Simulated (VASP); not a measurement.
# Tc3Ge (Fm-3m) in VASP: single point with PBEsol

Aim: the single point of Tc3Ge with PBEsol.

Program: VASP 6.6.1. These are calculated values, not measurements. Logs are shortened: lines on timing, memory, paths and dates and some standing lists are left out, and cuts for length are marked.

### 1 The cell of the first run

Symmetry: Fm-3m, No. 225, cubic system. Conventional cell: a = 6.114 Å, b = 6.114 Å, c = 6.114 Å, α = 90.00°, β = 90.00°, γ = 90.00°. Tc (site symmetry -43m) has 10 Tc at 2.65 to 3.06 Å and 4 Ge at 2.65 Å within 3.5 Å. Within 3.5 Å of Tc (site symmetry m-3m) lie 8 Tc at 2.65 Å and 6 Ge at 3.06 Å. Within 3.5 Å of Ge (site symmetry m-3m) lie 14 Tc at 2.65 to 3.06 Å.

### 2 Single point, PBEsol

Contents of INCAR:

```
SYSTEM = Tc3Ge
ALGO = Normal
EDIFF = 1E-6
ENCUT = 500
GGA = PS
GGA_COMPAT = .False.
ISIF = 2
ISMEAR = 1
LASPH = .True.
LCHARG = .False.
LREAL = .False.
LWAVE = .False.
NBANDS = 34
NELM = 120
PREC = Accurate
SIGMA = 0.1
```

Contents of KPOINTS:

```
k-points
0
Gamma
  7 7 7
  0 0 0
```

Contents of POSCAR:

```
Tc3Ge
1.0
    0.0000000000      3.0569495000      3.0569495000
    3.0569495000      0.0000000000      3.0569495000
    3.0569495000      3.0569495000      0.0000000000
Tc Ge
3 1
Direct
    0.2500000000      0.2500000000      0.2500000000
    0.7500000000      0.7500000000      0.7500000000
    0.5000000000      0.5000000000      0.5000000000
    0.0000000000      0.0000000000      0.0000000000
```

Potentials or basis: VASP PAW PBE potentials, release 64 (Tc_pv, Ge_d).

Command:

```bash
> cat potpaw_PBE.64/Tc_pv/POTCAR potpaw_PBE.64/Ge_d/POTCAR > POTCAR
> mpirun -np 1 vasp_std > vasp.out
```

OUTCAR:

```text
SYSTEM = Tc3Ge
   EDIFF = 1E-6
   ENCUT = 500
   GGA = PS
   ISIF = 2
   ISMEAR = 1
   LASPH = .True.
   LREAL = .False.
   NELM = 120
   PREC = Accurate

 ion  position               nearest neighbor table
   1  0.250  0.250  0.250-   4 2.65   4 2.65   4 2.65   3 2.65   4 2.65   3 2.65   3 2.65   3 2.65
                             2 3.06   2 3.06   2 3.06   2 3.06   2 3.06   2 3.06
   2  0.750  0.750  0.750-   3 2.65   3 2.65   3 2.65   3 2.65   4 2.65   4 2.65   4 2.65   4 2.65
                             1 3.06   1 3.06   1 3.06   1 3.06   1 3.06   1 3.06
   3  0.500  0.500  0.500-   1 2.65   1 2.65   1 2.65   1 2.65   2 2.65   2 2.65   2 2.65   2 2.65
                             4 3.06   4 3.06   4 3.06   4 3.06   4 3.06   4 3.06
   4  0.000  0.000  0.000-   2 2.65   2 2.65   2 2.65   1 2.65   2 2.65   1 2.65   1 2.65   1 2.65
                             3 3.06   3 3.06   3 3.06   3 3.06   3 3.06   3 3.06

  LATTYP: Found a face centered cubic cell.
 ALAT       =     6.1138990000

  Lattice vectors:

 A1 = (   0.0000000000,   3.0569495000,   3.0569495000)
 A2 = (   3.0569495000,   0.0000000000,   3.0569495000)
 A3 = (   3.0569495000,   3.0569495000,   0.0000000000)

Analysis of symmetry for initial positions (statically):
=====================================================================
 Subroutine PRICEL returns:
 Original cell was already a primitive cell.

 Routine SETGRP: Setting up the symmetry group for a
 face centered cubic supercell.

 Subroutine GETGRP returns: Found 48 space group operations
 (whereof 48 operations were pure point group operations)
 out of a pool of 48 trial point group operations.

The static configuration has the point symmetry O_h .

Analysis of symmetry for dynamics (positions and initial velocities):
=====================================================================
 Subroutine PRICEL returns:
 Original cell was already a primitive cell.

 Routine SETGRP: Setting up the symmetry group for a
 face centered cubic supercell.

 Subroutine GETGRP returns: Found 48 space group operations
 (whereof 48 operations were pure point group operations)
 out of a pool of 48 trial point group operations.

The dynamic configuration has the point symmetry O_h .

 Subroutine INISYM returns: Found 48 space group operations
 (whereof 48 operations are pure point group operations),
 and found     1 'primitive' translations

----------------------------------------------------------------------------------------

                                     Primitive cell

  volume of cell :      57.1340

  direct lattice vectors                    reciprocal lattice vectors
     0.000000000  3.056949500  3.056949500    -0.163561747  0.163561747  0.163561747
     3.056949500  0.000000000  3.056949500     0.163561747 -0.163561747  0.163561747
     3.056949500  3.056949500  0.000000000     0.163561747  0.163561747 -0.163561747

  length of vectors
     4.323179442  4.323179442  4.323179442     0.283297256  0.283297256  0.283297256

  position of ions in fractional coordinates (direct lattice)
     0.250000000  0.250000000  0.250000000
     0.750000000  0.750000000  0.750000000
     0.500000000  0.500000000  0.500000000
     0.000000000  0.000000000  0.000000000

  ion indices of the primitive-cell ions
   primitive index   ion index
                 1           1
                 2           2
                 3           3
                 4           4

----------------------------------------------------------------------------------------

 KPOINTS: k-points

Automatic generation of k-mesh.
 Grid dimensions read from file:
 generate k-points for:    7    7    7

 Generating k-lattice:

  Cartesian coordinates                     Fractional coordinates (reciprocal lattice)
    -0.023365964  0.023365964  0.023365964     0.142857143  0.000000000  0.000000000
     0.023365964 -0.023365964  0.023365964     0.000000000  0.142857143  0.000000000
     0.023365964  0.023365964 -0.023365964     0.000000000  0.000000000  0.142857143

  Length of vectors
     0.040471037  0.040471037  0.040471037

  Shift w.r.t. Gamma in fractional coordinates (k-lattice)
     0.000000000  0.000000000  0.000000000

 Subroutine IBZKPT returns following result:
 ===========================================

 Found     20 irreducible k-points:

 Following reciprocal coordinates:
            Coordinates               Weight
  0.000000  0.000000  0.000000      1.000000
  0.142857  0.000000  0.000000      8.000000
  0.285714  0.000000  0.000000      8.000000
  0.428571  0.000000  0.000000      8.000000
  0.142857  0.142857  0.000000      6.000000
  0.285714  0.142857  0.000000     24.000000
[... 12 lines left out ...]
 -0.428571  0.428571  0.142857     24.000000
 -0.285714  0.428571  0.142857     24.000000
   k-points           NKPTS =     20   k-points in BZ     NKDIM =     20   number of bands    NBANDS=     34
   number of dos      NEDOS =    301   number of ions     NIONS =      4
   total plane-waves  NPLWV =  32768
   dimension x,y,z NGX =    32 NGY =   32 NGZ =   32
   dimension x,y,z NGXF=    64 NGYF=   64 NGZF=   64
   ions per type =               3   1
   NGX,Y,Z   is equivalent  to a cutoff of  12.31, 12.31, 12.31 a.u.
   NGXF,Y,Z  is equivalent  to a cutoff of  24.61, 24.61, 24.61 a.u.
 SYSTEM =  Tc3Ge
   PREC   = accura    normal or accurate (medium, high low for compatibility)
   ISTART =      0    job   : 0-new  1-cont  2-samecut
   ICHARG =      2    charge: 1-file 2-atom 10-const
   ISPIN  =      1    spin polarized calculation?
   LNONCOLLINEAR =      F non collinear calculations
   LSORBIT =      F    spin-orbit coupling
   LASPH  =      T    aspherical Exc in radial PAW
   ENCUT  =  500.0 eV  36.75 Ry    6.06 a.u.   7.88  7.88  7.88*2*pi/ulx,y,z
   NELM   =    120;   NELMIN=  2; NELMDL= -5     # of ELM steps
   EDIFF  = 0.1E-05   stopping-criterion for ELM
   LREAL  =      F    real-space projection
   EDIFFG = 0.1E-04   stopping-criterion for IOM
   NSW    =      0    number of steps for IOM
   IBRION =     -1    ionic relax: 0-MD 1-quasi-New 2-CG
   NFREE  =      0    steps in history (QN), initial steepest desc. (CG)
   ISIF   =      2    stress and relaxation
   ISYM   =      2    0-nonsym 1-usesym 2-fastsym
   POTIM  = 0.5000    time-step for ionic-motion
   TEBEG  =    0.0;   TEEND  =   0.0 temperature during run
   PSTRESS=    0.0 pullay stress
   NELECT =      53.0000    total number of electrons
   NUPDOWN=      -1.0000    fix difference up-down
   EMIN   =  10.00;   EMAX   =-10.00  energy-range for DOS
   EFERMI =   0.00;   METHOD = LEGACY
   ISMEAR =     1;   SIGMA  =   0.10  broadening in eV -4-tet -1-fermi 0-gaus
   EFERMI_NEDOS =   21; number of points for ismear=-14 and -15
   IALGO  =     38    algorithm
   IMIX   =      4    mixing-type and parameters
     AMIX     =   0.40;   BMIX     =  1.00
     AMIX_MAG =   1.60;   BMIX_MAG =  1.00
  volume/ion in A,a.u.               =      14.28        96.39
  Fermi-wavevector in a.u.,A,eV,Ry     =   1.596621  3.017176 34.683956  2.549199
  Thomas-Fermi vector in A             =   2.694355
   LORBIT       =      0    0 simple, 1 ext, 2 COOP (PROOUT), +10 PAW based schemes
   GGA     = PS    functional components
   LHFCALC =     F    Hartree Fock is set to
   AEXX    =    0.0000 exact exchange contribution
   IVDW    =     0    specifies the selected vdW correction
   LEPSILON=     F    determine dielectric tensor
   LRPA    =     F    only Hartree local field effects (RPA)
 non-spin polarized calculation
 Methfessel and Paxton  Order N= 1 SIGMA  =   0.10
  energy-cutoff  :      500.00
  volume of cell :       57.13
 maximum number of plane-waves:      1464
   NGX = 15   NGY = 15   NGZ = 15

 number of electron      52.9999983 magnetization

 Free energy of the ion-electron system (eV)
  ---------------------------------------------------
  ext. energy  EPLUGINS =         0.00000000
  ---------------------------------------------------
  free energy    TOTEN  =       -38.53593751 eV

  energy without entropy =      -38.53786719  energy(sigma->0) =      -38.53658074

 E-fermi :  12.0960     XC(G=0): -13.6904

 val. band max:       12.0407700391   @ k =  -0.4286   0.4286   0.0000
 cond. band min:      12.0986339816   @ k =  -0.4286   0.4286   0.0000
 fundamental gap:      0.0578639425
 Fermi energy:        12.0959569835

 k-point     1 :       0.0000    0.0000    0.0000
  band No.  band energies     occupation
      1     -27.2863      2.00000
      2     -27.2863      2.00000
      3     -27.2863      2.00000
      4     -26.7117      2.00000
      5     -26.7117      2.00000
      6     -26.7117      2.00000
[... 26 lines left out ...]
     33      16.7192      0.00000
     34      16.7192      0.00000

 k-point     2 :       0.1429    0.0000    0.0000
  band No.  band energies     occupation
      1     -27.3011      2.00000
      2     -27.3011      2.00000
      3     -27.2974      2.00000
      4     -26.6927      2.00000
      5     -26.6927      2.00000
      6     -26.6639      2.00000
[... 26 lines left out ...]
     33      16.9828      0.00000
     34      17.4308      0.00000

 k-point     3 :       0.2857    0.0000    0.0000
  band No.  band energies     occupation
      1     -27.3317      2.00000
      2     -27.3317      2.00000
      3     -27.3055      2.00000
      4     -26.6526      2.00000
      5     -26.6526      2.00000
      6     -26.5776      2.00000
[... 26 lines left out ...]
     33      17.5228      0.00000
     34      17.5228      0.00000
[... 556 lines left out ...]
 k-point    19 :      -0.4286    0.4286    0.1429
  band No.  band energies     occupation
      1     -27.4416      2.00000
      2     -27.3916      2.00000
      3     -27.2264      2.00000
      4     -26.7351      2.00000
      5     -26.5121      2.00000
      6     -26.4972      2.00000
[... 26 lines left out ...]
     33      14.6297      0.00000
     34      18.2649      0.00000

 k-point    20 :      -0.2857    0.4286    0.1429
  band No.  band energies     occupation
      1     -27.4411      2.00000
      2     -27.3443      2.00000
      3     -27.2813      2.00000
      4     -26.7373      2.00000
      5     -26.5155      2.00000
      6     -26.4859      2.00000
[... 26 lines left out ...]
     33      14.6080      0.00000
     34      18.5292      0.00000

------------------------ aborting loop because EDIFF is reached ----------------------------------------

  FORCE on cell =-STRESS in cart. coord.  units (eV):
  Direction    XX          YY          ZZ          XY          YZ          ZX
  --------------------------------------------------------------------------------------
  -------------------------------------------------------------------------------------
  Total       -2.2647303     -2.2647303     -2.2647303      0.0000000     -0.0000000      0.0000000
  in kB      -63.5085640    -63.5085640    -63.5085640      0.0000000     -0.0000000      0.0000000
  external PRESSURE =     -63.5085640 kB  Pullay stress =       0.0000000 kB

 VOLUME and BASIS-vectors are now :
 -----------------------------------------------------------------------------
  energy-cutoff  :      500.00
  volume of cell :       57.13
      direct lattice vectors                 reciprocal lattice vectors
     0.000000000  3.056949500  3.056949500    -0.163561747  0.163561747  0.163561747
     3.056949500  0.000000000  3.056949500     0.163561747 -0.163561747  0.163561747
     3.056949500  3.056949500  0.000000000     0.163561747  0.163561747 -0.163561747

 POSITION                                       TOTAL-FORCE (eV/Angst)
 -----------------------------------------------------------------------------------
      1.52847      1.52847      1.52847        -0.000000      0.000000     -0.000000
      4.58542      4.58542      4.58542         0.000000     -0.000000      0.000000
      3.05695      3.05695      3.05695        -0.000000     -0.000000      0.000000
      0.00000      0.00000      0.00000        -0.000000     -0.000000      0.000000
 -----------------------------------------------------------------------------------
    total drift:                                0.000000     -0.000000      0.000000

  FREE ENERGIE OF THE ION-ELECTRON SYSTEM (eV)
  ---------------------------------------------------
  free  energy   TOTEN  =       -38.5359375103 eV

  energy  without entropy=      -38.5378671872  energy(sigma->0) =      -38.53658074
```

Run time: 66 s. Hardware: 1 thread of AMD EPYC 7R43 (Zen 3), shared host; peak memory 0.14 GiB.

Results:

* Free energy: -38.5359 eV
* Pressure: -6.4 GPa
* Band gap on the k mesh: zero (an odd number of electrons rules out a gap without spin polarisation)

Levels at points of the mesh, in eV from the Fermi level:
```
           k point  band 22  band 23  band 24  band 25  band 26  band 27  band 28  band 29  band 30  band 31
(0.00, 0.00, 0.00)    -2.75    -2.75     0.84     0.84     0.84     0.98     1.00     1.00     1.76     1.76
```

Caveat: the cell stands under tension; the PAW data sets were made with another functional, which shifts forces and pressure a little.
